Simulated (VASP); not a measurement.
# HfOs (P4/mmm) in VASP: notebook, part 3 of 3

VASP 6.6.1. The steps go on from the part before.

**6. Single point, r2SCAN (strain -0.030 along x and y, +0.030 along z)**

File POSCAR:

```
HfOs
1.0
    3.1418300000      0.0000000000      0.0000000000
    0.0000000000      3.1418300000      0.0000000000
    0.0000000000      0.0000000000      3.3361700000
Hf Os
1 1
Direct
    0.0000000000      0.0000000000      0.0000000000
    0.5000000000      0.5000000000      0.5000000000
```

File INCAR.step1:

```
SYSTEM = HfOs
PREC = Accurate
ENCUT = 520
ISMEAR = 0
SIGMA = 0.15
LREAL = .False.
LASPH = .True.
NELM = 60
NBANDS = 16
GGA = PE
ALGO = Normal
EDIFF = 1E-4
LWAVE = .True.
LCHARG = .False.
```

File INCAR.step2:

```
SYSTEM = HfOs
PREC = Accurate
ENCUT = 520
EDIFF = 1E-7
ISMEAR = 0
SIGMA = 0.15
LREAL = .False.
LASPH = .True.
NELM = 60
ALGO = Normal
ISIF = 2
LWAVE = .False.
LCHARG = .False.
METAGGA = R2SCAN
LMIXTAU = .True.
NBANDS = 16
ISTART = 1
```

File KPOINTS:

```
regular mesh
0
Gamma
  14 14 14
  0 0 0
```

Potentials or basis: VASP PAW PBE potentials, release 64 (Hf_pv, Os).

Started as:

```bash
cat potpaw_PBE.64/Hf_pv/POTCAR potpaw_PBE.64/Os/POTCAR > POTCAR
cp INCAR.step1 INCAR
mpirun -np 1 vasp_std > vasp.out
cp INCAR.step2 INCAR
mpirun -np 1 vasp_std > vasp.out
```

OUTCAR:

```text
SYSTEM = HfOs
   PREC = Accurate
   ENCUT = 520
   EDIFF = 1E-7
   ISMEAR = 0
   LREAL = .False.
   LASPH = .True.
   NELM = 60
   ISIF = 2
   METAGGA = R2SCAN
   ISTART = 1

 ion  position               nearest neighbor table
   1  0.000  0.000  0.000-   2 2.78   2 2.78   2 2.78   2 2.78   2 2.78   2 2.78   2 2.78   2 2.78

   2  0.500  0.500  0.500-   1 2.78   1 2.78   1 2.78   1 2.78   1 2.78   1 2.78   1 2.78   1 2.78

  LATTYP: Found a simple tetragonal cell.
 ALAT       =     3.1418300000
 C/A-ratio  =     1.0618556701

  Lattice vectors:

 A1 = (   3.1418300000,   0.0000000000,   0.0000000000)
 A2 = (   0.0000000000,   3.1418300000,   0.0000000000)
 A3 = (   0.0000000000,   0.0000000000,   3.3361700000)

Analysis of symmetry for initial positions (statically):
=====================================================================
 Subroutine PRICEL returns:
 Original cell was already a primitive cell.

 Routine SETGRP: Setting up the symmetry group for a
 simple tetragonal supercell.

 Subroutine GETGRP returns: Found 16 space group operations
 (whereof 16 operations were pure point group operations)
 out of a pool of 16 trial point group operations.

The static configuration has the point symmetry D_4h.

Analysis of symmetry for dynamics (positions and initial velocities):
=====================================================================
 Subroutine PRICEL returns:
 Original cell was already a primitive cell.

 Routine SETGRP: Setting up the symmetry group for a
 simple tetragonal supercell.

 Subroutine GETGRP returns: Found 16 space group operations
 (whereof 16 operations were pure point group operations)
 out of a pool of 16 trial point group operations.

The dynamic configuration has the point symmetry D_4h.

 Subroutine INISYM returns: Found 16 space group operations
 (whereof 16 operations are pure point group operations),
 and found     1 'primitive' translations

[... 115 lines left out ...]
  volume/ion in A,a.u.               =      16.47       111.12
  Fermi-wavevector in a.u.,A,eV,Ry     =   1.338529  2.529453 24.377017  1.791660
  Thomas-Fermi vector in A             =   2.466992
   LORBIT       =      0    0 simple, 1 ext, 2 COOP (PROOUT), +10 PAW based schemes
   METAGGA = R2SCAN    functional components
   LHFCALC =     F    Hartree Fock is set to
   AEXX    =    0.0000 exact exchange contribution
   IVDW    =     0    specifies the selected vdW correction
   LEPSILON=     F    determine dielectric tensor
   LRPA    =     F    only Hartree local field effects (RPA)
 non-spin polarized calculation
 Gauss-broadening in eV      SIGMA  =   0.15
  energy-cutoff  :      520.00
  volume of cell :       32.93
 maximum number of plane-waves:       908
 NGX is ok and might be reduce to    24
   NGX = 11   NGY = 11   NGZ = 13

 number of electron      17.9999998 magnetization

 Free energy of the ion-electron system (eV)
  ---------------------------------------------------
  ext. energy  EPLUGINS =         0.00000000
  ---------------------------------------------------
  free energy    TOTEN  =       -99.72282898 eV

  energy without entropy =      -99.71948102  energy(sigma->0) =      -99.72115500

 E-fermi :   7.2883     XC(G=0): -14.0263

 val. band max:        7.2471013035   @ k =   0.5000   0.1429   0.5000
 cond. band min:       7.2883503660   @ k =   0.4286   0.0714   0.0714
 fundamental gap:      0.0412490625
 Fermi energy:         7.2882716055

 k-point     1 :       0.0000    0.0000    0.0000
  band No.  band energies     occupation
      1     -24.1799      2.00000
      2     -24.1171      2.00000
      3     -24.1171      2.00000
      4      -2.3162      2.00000
      5       1.4966      2.00000
      6       1.6897      2.00000
[... 433 lines left out ...]
      3     -24.1390      2.00000
      4       0.9077      2.00000
      5       2.5878      2.00000
      6       4.0321      2.00000
[... 8 lines left out ...]
     15      14.6761      0.00000
     16      19.4020      0.00000

 [... further k-points ...]

------------------------ aborting loop because EDIFF is reached ----------------------------------------

  FORCE on cell =-STRESS in cart. coord.  units (eV):
  Direction    XX          YY          ZZ          XY          YZ          ZX
  --------------------------------------------------------------------------------------
  -------------------------------------------------------------------------------------
  Total        3.0431413      3.0431413     -0.8716825      0.0000000     -0.0000000     -0.0000000
  in kB      148.0536663    148.0536663    -42.4087410      0.0000000     -0.0000000     -0.0000000
  external PRESSURE =      84.5661972 kB  Pullay stress =       0.0000000 kB

 VOLUME and BASIS-vectors are now :
 -----------------------------------------------------------------------------
  energy-cutoff  :      520.00
  volume of cell :       32.93
      direct lattice vectors                 reciprocal lattice vectors
     3.141830000  0.000000000  0.000000000     0.318285840  0.000000000  0.000000000
     0.000000000  3.141830000  0.000000000     0.000000000  0.318285840  0.000000000
     0.000000000  0.000000000  3.336170000     0.000000000  0.000000000  0.299744917

 POSITION                                       TOTAL-FORCE (eV/Angst)
 -----------------------------------------------------------------------------------
      0.00000      0.00000      0.00000         0.000000      0.000000      0.000000
      1.57092      1.57092      1.66809         0.000000      0.000000      0.000000
 -----------------------------------------------------------------------------------
    total drift:                                0.000000      0.000000     -0.000000

  FREE ENERGIE OF THE ION-ELECTRON SYSTEM (eV)
  ---------------------------------------------------
  free  energy   TOTEN  =       -99.7228289788 eV

  energy  without entropy=      -99.7194810199  energy(sigma->0) =      -99.72115500
```

OUTCAR.step1:

```text
SYSTEM = HfOs
   PREC = Accurate
   ENCUT = 520
   ISMEAR = 0
   LREAL = .False.
   LASPH = .True.
[... 680 lines left out ...]
      0.00000      0.00000      0.00000         0.000000      0.000000      0.000000
      1.57092      1.57092      1.66809         0.000000      0.000000      0.000000
 -----------------------------------------------------------------------------------
    total drift:                                0.000000      0.000000     -0.000000

  FREE ENERGIE OF THE ION-ELECTRON SYSTEM (eV)
  ---------------------------------------------------
  free  energy   TOTEN  =       -22.4649253776 eV

  energy  without entropy=      -22.4598089210  energy(sigma->0) =      -22.46236715
```

Run time: 3.9 min. Hardware: 1 thread of Intel Xeon Platinum 8488C (Sapphire Rapids), shared host; peak memory 0.29 GiB.

What came out:

```yaml
Free_energy: -99.7228 eV
Pressure: 8.5 GPa
Band_gap_on_the_k_mesh: zero (bands 9 and 10 overlap by 1.98 eV)
```

Stress tensor (GPa, compression positive):
```
14.81  0.00  0.00
 0.00 14.81  0.00
 0.00  0.00 -4.24
```

Caveat: the cell differs from its parent crystal (strain -0.030 along x and y, +0.030 along z); the stress differs along the axes, from -4 to 15 GPa; the PAW data sets were made with another functional, which shifts forces and pressure a little; spin-orbit coupling is left out, which moves the levels of the heavy elements.

**7. The runs side by side**

| cell | gap on the mesh (eV) | pressure (GPa) |
| --- | --- | --- |
| a = 3.142, b = 3.142, c = 3.190 Å, 2 atoms | none | 21.8 |
| a = 3.142, b = 3.142, c = 3.239 Å, 2 atoms | none | 16.9 |
| a = 3.190, b = 3.190, c = 3.142 Å, 2 atoms | none | 16.8 |
| a = 3.142, b = 3.142, c = 3.288 Å, 2 atoms | none | 12.5 |
| a = 3.142, b = 3.142, c = 3.336 Å, 2 atoms | none | 8.5 |

Alike in all rows: task single point; level r2SCAN; potentials or basis VASP PAW PBE potentials, release 64 (Hf_pv, Os); no spin polarisation; k mesh 14 × 14 × 14; cutoff (eV) 520; smearing gaussian 0.15 eV.

Caveats: the PAW data sets were made with another functional, which shifts forces and pressure a little; spin-orbit coupling is left out, which moves the levels of the heavy elements; the stress differs along the axes, from 18 to 24 GPa (at least some runs); the stress differs along the axes, from 10 to 21 GPa (at least some runs); the stress differs along the axes, from 15 to 21 GPa (at least some runs); the stress differs along the axes, from 2 to 18 GPa (at least some runs); the stress differs along the axes, from -4 to 15 GPa (at least some runs).

Total energies depend on the potentials used, so only differences within one code and one set of settings carry meaning.

The gap in the log of VASP goes by the Fermi energy; the results here count the filled bands.